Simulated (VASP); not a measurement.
# CdSe under strain, part 3 of 4

How do the gap and the pressure of CdSe answer to a change of volume or shape? All runs use LDA. Left out of this account: 1 further run (self-consistent run: a reference on another mesh). The start is a computed cell from the Materials Project.

VASP 6.6.1; LDA; plane waves and PAW (Cd, Se).

Still holding for the runs below: Spin-orbit coupling is off here; it would split degenerate levels, and it lifts a valence top of Se p states by about 0.1 eV.

So far, least gap on mesh and path (eV): step 2 (bands, cell as listed) 0.302; step 3 (cell volume +4.0 %) 0.223; step 4 (cell volume +8.0 %) 0.148; step 5 (bands, sheared, principal strains -2.2, -0.3, +2.6 %) 0.256.

## 6. Bands, volume times 0.96

The cell is compressed evenly, with fractional positions held.

Input file INCAR:

```
SYSTEM = CdSe
PREC = Accurate
ENCUT = 400
EDIFF = 1E-06
NELM = 100
ISMEAR = -1
SIGMA = 0.05
LREAL = .FALSE.
ALGO = Normal
GGA = CA
NBANDS = 21
LORBIT = 11
LWAVE = .FALSE.
LCHARG = .FALSE.
KPAR = 2
```

Input file POSCAR:

```
CdSe
1.0
    0.0000000000      3.0287759606      3.0287759606
    3.0287759606      0.0000000000      3.0287759606
    3.0287759606      3.0287759606      0.0000000000
Cd Se
1 1
Direct
    0.0000000000      0.0000000000      0.0000000000
    0.7500000000      0.7500000000      0.7500000000
```

Input file KPOINTS:

```
Automatic mesh
0
Gamma
7 7 7
0 0 0
```

Input file KPOINTS_OPT:

```
Line mode
16
Line-mode
Reciprocal
  0.00000000   0.00000000   0.00000000 GAMMA
  0.50000000   0.00000000   0.50000000 X

  0.50000000   0.00000000   0.50000000 X
  0.50000000   0.25000000   0.75000000 W

  0.50000000   0.25000000   0.75000000 W
  0.37500000   0.37500000   0.75000000 K

  0.37500000   0.37500000   0.75000000 K
  0.00000000   0.00000000   0.00000000 GAMMA

  0.00000000   0.00000000   0.00000000 GAMMA
  0.50000000   0.50000000   0.50000000 L

  0.50000000   0.50000000   0.50000000 L
  0.62500000   0.25000000   0.62500000 U

  0.62500000   0.25000000   0.62500000 U
  0.50000000   0.25000000   0.75000000 W

  0.50000000   0.25000000   0.75000000 W
  0.50000000   0.50000000   0.50000000 L

  0.50000000   0.50000000   0.50000000 L
  0.37500000   0.37500000   0.75000000 K

  0.62500000   0.25000000   0.62500000 U
  0.50000000   0.00000000   0.50000000 X
```

The projector-augmented-wave data sets are Cd and Se (LDA family, release 64).

On the command line:

```sh
$ mpirun -np 2 vasp_std
```

Output:

```text
[... set-up lines as in an earlier step ...]
 entering main loop
       N       E                     dE             d eps       ncg     rms          rms(c)
DAV:   1     0.962387752823E+02    0.96239E+02   -0.73920E+03   880   0.625E+02
DAV:   2    -0.319098778451E+01   -0.99430E+02   -0.93462E+02   940   0.190E+02
DAV:   3    -0.711305237704E+01   -0.39221E+01   -0.39031E+01  1013   0.387E+01
DAV:   4    -0.712913617007E+01   -0.16084E-01   -0.16083E-01   925   0.246E+00
DAV:   5    -0.712921784588E+01   -0.81676E-04   -0.81675E-04  1034   0.158E-01    0.643E+00
DAV:   6    -0.678710573317E+01    0.34211E+00   -0.33021E-01  1063   0.693E+00    0.506E+00
DAV:   7    -0.675947521949E+01    0.27631E-01   -0.10298E-01   980   0.182E+00    0.210E+00
DAV:   8    -0.675629707132E+01    0.31781E-02   -0.11275E-02   950   0.103E+00    0.225E-01
DAV:   9    -0.675599929276E+01    0.29778E-03   -0.10664E-03   980   0.365E-01    0.481E-02
DAV:  10    -0.675598692208E+01    0.12371E-04   -0.92741E-05   978   0.111E-01    0.373E-02
DAV:  11    -0.675599186153E+01   -0.49394E-05   -0.16878E-05   965   0.266E-02    0.142E-02
DAV:  12    -0.675599163707E+01    0.22447E-06   -0.53852E-07   636   0.874E-03
   1 F= -.67559916E+01 E0= -.67559320E+01  d E =-.119179E-03
 Start KPOINTS_OPT (optional k-point list driver)
k-point batch [1-20\160]
       N       E                     dE             ncg
DAV:   1     0.147355096812E+03   -0.65911E+04      888
DAV:   2    -0.183661734979E+04   -0.19840E+04      973
DAV:   3    -0.191729341902E+04   -0.80676E+02     1005
DAV:   4    -0.191762183223E+04   -0.32841E+00      940
DAV:   5    -0.191762337309E+04   -0.15409E-02     1058
DAV:   6    -0.191762338642E+04   -0.13335E-04      958
DAV:   7    -0.191762338655E+04   -0.12960E-06      826
[...]
k-point batch [141-160\160]
       N       E                     dE             ncg
DAV:   1     0.758390884755E+02   -0.10793E+05      880
DAV:   2    -0.193132628130E+04   -0.20072E+04      953
DAV:   3    -0.200889708913E+04   -0.77571E+02     1035
DAV:   4    -0.200922608233E+04   -0.32899E+00      935
DAV:   5    -0.200922777966E+04   -0.16973E-02     1000
DAV:   6    -0.200922779643E+04   -0.16772E-04      945
DAV:   7    -0.200922779661E+04   -0.18192E-06      830
```

Run time: 58 s. Hardware: 2 MPI ranks of AMD EPYC 7R43, shared host; peak memory 0.25 GiB; 1.9 min of CPU time.

OUTCAR, selected parts (step 6):

```text
   ENCUT  =  400.0 eV  29.40 Ry    5.42 a.u.   6.99  6.99  6.99*2*pi/ulx,y,z

   NELECT =      18.0000    total number of electrons

 E-fermi :   1.1403

 k-point     1 :       0.0000    0.0000    0.0000
  band No.  band energies     occupation
    ...
      5      -6.6858      2.00000
      6      -6.6858      2.00000
      7       0.9145      1.97839
      8       0.9145      1.97839
      9       0.9145      1.97839
     10       1.3000      0.07883
     11       6.7087      0.00000
     12       6.7087      0.00000
     13       6.7087      0.00000
     14      10.4583      0.00000
    ...

  Total       -0.4524095     -0.4524095     -0.4524095     -0.0000000      0.0000000      0.0000000
  in kB      -13.0440018    -13.0440018    -13.0440018     -0.0000000      0.0000000      0.0000000
  external PRESSURE =     -13.0440018 kB  Pullay stress =       0.0000000 kB

 POSITION                                       TOTAL-FORCE (eV/Angst)
 -----------------------------------------------------------------------------------
      0.00000      0.00000      0.00000        -0.000000     -0.000000     -0.000000
      4.54316      4.54316      4.54316         0.000000      0.000000      0.000000
 -----------------------------------------------------------------------------------
    total drift:                                0.000000      0.000000      0.000000

  FREE ENERGIE OF THE ION-ELECTRON SYSTEM (eV)
  ---------------------------------------------------
  free  energy   TOTEN  =        -6.7559916371 eV

  energy  without entropy=       -6.7558724580  energy(sigma->0) =       -6.75593205

[... 4 parts as in an earlier step ...]

[... 12 further parts left out ...]
```

Numbers from this step:

```yaml
irreducible_k_points: 20
symmetry_operations: 24
free_energy_toten: -6.756 eV
energy_at_zero_smearing: -6.756 eV
fermi_energy: 1.140 eV
pressure: -1.304 GPa
least_gap_on_mesh_and_path: 0.3854 eV
least_direct_gap_on_mesh_and_path: 0.3855 eV
```

Electronic bands along the path, in eV, zero at the valence-band top; v1 is the highest filled band, c1 the lowest empty one:

```
          point     v4     v3     v2     v1    c1    c2    c3     c4
              Γ  -7.60   0.00   0.00   0.00  0.39  5.79  5.79   5.79
0.53 of the way  -7.57  -2.83  -1.18  -1.18  3.25  3.94  7.65   7.73
              X  -7.24  -4.22  -1.93  -1.93  2.91  3.62  8.94  10.09
0.47 of the way  -7.17  -4.18  -2.12  -2.11  3.58  4.13  8.34   8.43
              W  -7.10  -4.13  -2.33  -2.32  4.97  5.05  6.31   7.41
0.53 of the way  -7.12  -4.15  -2.57  -1.85  4.05  5.06  7.18   7.88
              K  -7.14  -4.16  -2.64  -1.58  3.53  5.05  8.09   8.51
0.47 of the way  -7.54  -3.22  -1.62  -0.51  3.18  5.61  6.10   6.63
              Γ  -7.60   0.00   0.00   0.00  0.39  5.79  5.79   5.79
0.47 of the way  -7.60  -2.59  -0.38  -0.38  2.08  5.72  6.30   6.30
              L  -7.30  -4.55  -0.78  -0.78  2.21  6.32  6.32   7.23
0.53 of the way  -7.22  -4.33  -2.01  -1.14  3.46  5.42  7.20   7.28
              U  -7.14  -4.16  -2.64  -1.58  3.53  5.05  8.09   8.51
0.47 of the way  -7.12  -4.15  -2.57  -1.85  4.05  5.06  7.18   7.88
              W  -7.10  -4.13  -2.33  -2.32  4.97  5.05  6.31   7.41
0.47 of the way  -7.20  -4.27  -2.16  -1.34  3.87  5.24  6.66   8.02
              L  -7.30  -4.55  -0.78  -0.78  2.21  6.32  6.32   7.23
0.53 of the way  -7.22  -4.33  -2.01  -1.14  3.46  5.42  7.20   7.28
              K  -7.14  -4.16  -2.64  -1.58  3.53  5.05  8.09   8.51
      jump to U  -7.14  -4.16  -2.64  -1.58  3.53  5.05  8.09   8.51
0.47 of the way  -7.19  -4.20  -2.26  -1.83  3.22  4.06  8.57   9.42
              X  -7.24  -4.22  -1.93  -1.93  2.91  3.62  8.94  10.09
```

Of the projections kept (Cd, Se), the largest for each band there; the rest of the weight can lie on other orbitals:

```
point       v4       v3       v2       v1       c1       c2       c3       c4
    Γ  Cd 1.00  Se 0.81  Se 0.81  Se 0.81  Cd 0.58  Cd 0.74  Cd 0.74  Cd 0.74
    X  Cd 0.94  Cd 0.53  Se 0.79  Se 0.79  Cd 0.67  Cd 0.64  Se 0.83  Se 0.51
    W  Cd 0.94  Cd 0.50  Se 0.73  Se 0.79  Se 0.54  Se 0.68  Cd 0.67  Se 0.57
    K  Cd 0.94  Cd 0.50  Se 0.75  Se 0.79  Cd 0.65  Se 0.59  Se 0.77  Se 0.53
    Γ  Cd 1.00  Se 0.81  Se 0.81  Se 0.81  Cd 0.58  Cd 0.74  Cd 0.74  Cd 0.74
    L  Cd 0.96  Se 0.58  Se 0.80  Se 0.80  Cd 0.66  Cd 0.65  Cd 0.65  Se 0.81
```

The gap is 0.39 eV, direct at Γ. That is +0.08 eV from the cell as listed. The pressure is -1.30 GPa.

## 7. Bands, volume times 0.92

The cell is scaled evenly once more. A prediction first. A parabola through the 4 pressures of evenly scaled cells so far, P = -3.26 -43.5 t +105 t² GPa with t = ln(V/V₁) and V₁ the volume at scale 1, gives 1.10 GPa at t = -0.0834. A straight line through the gaps, 0.303 -2.01 t eV, gives 0.47 eV.

INCAR is that of step 6.

Input file POSCAR:

```
CdSe
1.0
    0.0000000000      2.9861114612      2.9861114612
    2.9861114612      0.0000000000      2.9861114612
    2.9861114612      2.9861114612      0.0000000000
Cd Se
1 1
Direct
    0.0000000000      0.0000000000      0.0000000000
    0.7500000000      0.7500000000      0.7500000000
```

KPOINTS is that of step 6.

KPOINTS_OPT is that of step 6.

On the command line:

```sh
$ mpirun -np 2 vasp_std
```

Output:

```text
[... set-up lines as in an earlier step ...]
 entering main loop
       N       E                     dE             d eps       ncg     rms          rms(c)
DAV:   1     0.100174562643E+03    0.10017E+03   -0.73839E+03   864   0.629E+02
DAV:   2    -0.295661151819E+01   -0.10313E+03   -0.96691E+02   960   0.192E+02
DAV:   3    -0.710658056600E+01   -0.41500E+01   -0.41291E+01   983   0.399E+01
DAV:   4    -0.712389948462E+01   -0.17319E-01   -0.17318E-01   940   0.257E+00
DAV:   5    -0.712398387443E+01   -0.84390E-04   -0.84389E-04   996   0.163E-01    0.708E+00
DAV:   6    -0.678365242394E+01    0.34033E+00   -0.32202E-01  1063   0.716E+00    0.548E+00
DAV:   7    -0.675481165830E+01    0.28841E-01   -0.10932E-01   990   0.190E+00    0.220E+00
DAV:   8    -0.675190702325E+01    0.29046E-02   -0.12631E-02   920   0.111E+00    0.233E-01
DAV:   9    -0.675160557045E+01    0.30145E-03   -0.11639E-03   990   0.389E-01    0.455E-02
DAV:  10    -0.675159208712E+01    0.13483E-04   -0.93794E-05   948   0.113E-01    0.354E-02
DAV:  11    -0.675159641301E+01   -0.43259E-05   -0.16565E-05   975   0.267E-02    0.119E-02
DAV:  12    -0.675159622702E+01    0.18599E-06   -0.57130E-07   651   0.944E-03
   1 F= -.67515962E+01 E0= -.67515676E+01  d E =-.573123E-04
 Start KPOINTS_OPT (optional k-point list driver)
k-point batch [1-20\160]
       N       E                     dE             ncg
DAV:   1     0.242707454479E+03   -0.65529E+04      888
DAV:   2    -0.175907134426E+04   -0.20018E+04      958
DAV:   3    -0.183373578719E+04   -0.74664E+02     1013
DAV:   4    -0.183400209311E+04   -0.26631E+00      956
DAV:   5    -0.183400338933E+04   -0.12962E-02     1023
DAV:   6    -0.183400340071E+04   -0.11377E-04      977
DAV:   7    -0.183400340082E+04   -0.10914E-06      813
[...]
k-point batch [141-160\160]
       N       E                     dE             ncg
DAV:   1     0.119869583678E+03   -0.11129E+05      888
DAV:   2    -0.185547551587E+04   -0.19753E+04      930
DAV:   3    -0.193057532809E+04   -0.75100E+02     1041
DAV:   4    -0.193085934594E+04   -0.28402E+00      940
DAV:   5    -0.193086080231E+04   -0.14564E-02     1000
DAV:   6    -0.193086081640E+04   -0.14091E-04      950
DAV:   7    -0.193086081655E+04   -0.14862E-06      840
```

It took 46 s on 2 MPI ranks; peak memory 0.25 GiB; 84 s of CPU time.

OUTCAR, selected parts (step 7):

```text
   ENCUT  =  400.0 eV  29.40 Ry    5.42 a.u.   6.89  6.89  6.89*2*pi/ulx,y,z

   NELECT =      18.0000    total number of electrons

 E-fermi :   1.5471

 k-point     1 :       0.0000    0.0000    0.0000
  band No.  band energies     occupation
    ...
      5      -6.4381      2.00000
      6      -6.4381      2.00000
      7       1.2797      1.99054
      8       1.2797      1.99054
      9       1.2797      1.99054
     10       1.7518      0.03282
     11       7.0694      0.00000
     12       7.0694      0.00000
     13       7.0694      0.00000
     14      10.9976      0.00000
    ...

  Total        0.3994099      0.3994099      0.3994099      0.0000000      0.0000000      0.0000000
  in kB       12.0165944     12.0165944     12.0165944      0.0000000      0.0000000      0.0000000
  external PRESSURE =      12.0165944 kB  Pullay stress =       0.0000000 kB

 POSITION                                       TOTAL-FORCE (eV/Angst)
 -----------------------------------------------------------------------------------
      0.00000      0.00000      0.00000        -0.000000     -0.000000     -0.000000
      4.47917      4.47917      4.47917         0.000000      0.000000      0.000000
 -----------------------------------------------------------------------------------
    total drift:                                0.000000      0.000000      0.000000

  FREE ENERGIE OF THE ION-ELECTRON SYSTEM (eV)
  ---------------------------------------------------
  free  energy   TOTEN  =        -6.7515962270 eV

  energy  without entropy=       -6.7515389147  energy(sigma->0) =       -6.75156757

[... 4 parts as in an earlier step ...]

[... 12 further parts left out ...]
```

Numbers from this step:

* free energy (TOTEN): -6.752 eV
* Fermi energy: 1.547 eV
* pressure: 1.202 GPa
* least gap on mesh and path: 0.4721 eV
* least direct gap on mesh and path: 0.4721 eV

Electronic bands along the path, in eV, zero at the valence-band top; v1 is the highest filled band, c1 the lowest empty one:

```
          point     v4     v3     v2     v1    c1    c2    c3     c4
              Γ  -7.72   0.00   0.00   0.00  0.47  5.79  5.79   5.79
0.53 of the way  -7.68  -2.91  -1.27  -1.27  3.31  3.94  7.68   7.84
              X  -7.31  -4.42  -2.08  -2.08  2.83  3.65  9.15  10.35
0.53 of the way  -7.22  -4.38  -2.33  -2.31  3.72  4.35  8.23   8.31
              W  -7.15  -4.34  -2.52  -2.49  5.05  5.16  6.39   7.41
0.47 of the way  -7.18  -4.35  -2.74  -2.07  4.21  5.17  7.12   7.85
              K  -7.20  -4.38  -2.84  -1.71  3.51  5.15  8.20   8.62
0.47 of the way  -7.66  -3.35  -1.74  -0.55  3.30  5.67  6.09   6.66
              Γ  -7.72   0.00   0.00   0.00  0.47  5.79  5.79   5.79
0.47 of the way  -7.72  -2.69  -0.41  -0.41  2.16  5.78  6.32   6.32
              L  -7.38  -4.82  -0.85  -0.85  2.26  6.32  6.32   7.34
0.53 of the way  -7.29  -4.57  -2.15  -1.23  3.53  5.43  7.25   7.42
              U  -7.20  -4.38  -2.84  -1.71  3.51  5.15  8.20   8.62
0.53 of the way  -7.18  -4.35  -2.74  -2.07  4.21  5.17  7.12   7.85
              W  -7.15  -4.34  -2.52  -2.49  5.05  5.16  6.39   7.41
0.47 of the way  -7.27  -4.50  -2.32  -1.45  3.98  5.22  6.77   8.13
              L  -7.38  -4.82  -0.85  -0.85  2.26  6.32  6.32   7.34
0.47 of the way  -7.31  -4.62  -1.94  -1.15  3.38  5.48  7.05   7.47
              K  -7.20  -4.38  -2.84  -1.71  3.51  5.15  8.20   8.62
      jump to U  -7.20  -4.38  -2.84  -1.71  3.51  5.15  8.20   8.62
0.47 of the way  -7.26  -4.40  -2.43  -1.97  3.16  4.12  8.73   9.60
              X  -7.31  -4.42  -2.08  -2.08  2.83  3.65  9.15  10.35
```

Of the projections kept (Cd, Se), the largest for each band there; the rest of the weight can lie on other orbitals:

```
point       v4       v3       v2       v1       c1       c2       c3       c4
    Γ  Cd 1.00  Se 0.80  Se 0.80  Se 0.80  Cd 0.56  Cd 0.73  Cd 0.73  Cd 0.73
    X  Cd 0.93  Cd 0.54  Se 0.78  Se 0.78  Cd 0.66  Cd 0.65  Se 0.82  Se 0.52
    W  Cd 0.93  Cd 0.50  Se 0.77  Se 0.71  Se 0.68  Se 0.54  Cd 0.66  Se 0.56
    K  Cd 0.93  Cd 0.50  Se 0.73  Se 0.77  Cd 0.65  Se 0.58  Se 0.76  Se 0.54
    Γ  Cd 1.00  Se 0.80  Se 0.80  Se 0.80  Cd 0.56  Cd 0.73  Cd 0.73  Cd 0.73
    L  Cd 0.95  Se 0.58  Se 0.78  Se 0.78  Cd 0.65  Cd 0.65  Cd 0.65  Se 0.81
```

The gap is 0.47 eV, direct at Γ. That is +0.17 eV from the cell as listed. The pressure is 1.20 GPa. The parabola predicted 1.10 GPa, -0.10 GPa off. The line predicted a gap of 0.47 eV, -0.00 eV off.

[end of part 3 of 4]

[Lines on the potential files, build, host, timing and source positions are cut from VASP's logs without a mark.]

[Logs are printed without paths, hosts, clocks, repeated set-up lines and the standing remarks that a program may print on its own settings, such as how far it seeks lower states.]

[Hosts, paths, dates, database ids (printed as entryN), source tags and the programs' standing remarks are cut or masked in the printed files.]

[A measured line is paired with the nearest computed mode of its activity, which favours agreement.]

[In band tables of VASP the shares of atoms and orbitals are scaled to a sum of 1 inside the atoms' spheres.]
